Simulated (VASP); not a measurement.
## CsAu: single point with PBEsol

The system is CsAu.

```
CELL_PARAMETERS angstrom
4.16417 0.00000 0.00000
0.00000 4.16417 0.00000
0.00000 0.00000 4.16417
ATOMIC_POSITIONS crystal
Cs 0.50000 0.50000 0.50000
Au 0.00000 0.00000 0.00000
```

| Item | Value |
| --- | --- |
| Program | VASP 6.6.1 |
| Task | single point |
| Functional | PBEsol |
| Potentials or basis | VASP PAW PBE potentials, release 64 (Cs_sv, Au) |
| Cutoff | 520 eV |
| k mesh | 8 × 8 × 8 |
| Occupations | gaussian, width 0.05 eV |
| Spin | no spin polarisation |

```json
{
 "Pressure": "0.1 GPa",
 "Band gap on the k mesh": "0.76 eV, indirect (least direct gap 1.30 eV)"
}
```

Levels at points of the mesh, in eV from the valence-band top:
```
           k point  band 7  band 8  band 9  band 10  band 11  band 12  band 13  band 14
(0.00, 0.00, 0.00)   -2.76   -2.27   -2.27    -2.27     3.94     3.94     6.75     6.75
(0.50, 0.00, 0.00)   -2.23   -2.22   -2.22    -0.88     0.76     3.85     4.41     4.41
(0.50, 0.50, 0.00)   -2.46   -2.46   -2.01    -1.28     3.60     3.60     4.47     6.89
(0.50, 0.50, 0.50)   -2.20   -2.00   -2.00     0.00     1.30     1.30     1.30     9.53
```

Wall time 18 s on 1 thread of AMD EPYC 9R14 (Zen 4), with other jobs on the host, peak memory 0.17 GiB.

Caveat: the PAW data sets were made with another functional, which shifts forces and pressure a little; spin-orbit coupling is left out, which moves the levels of the heavy elements. A k mesh can miss the band edges.
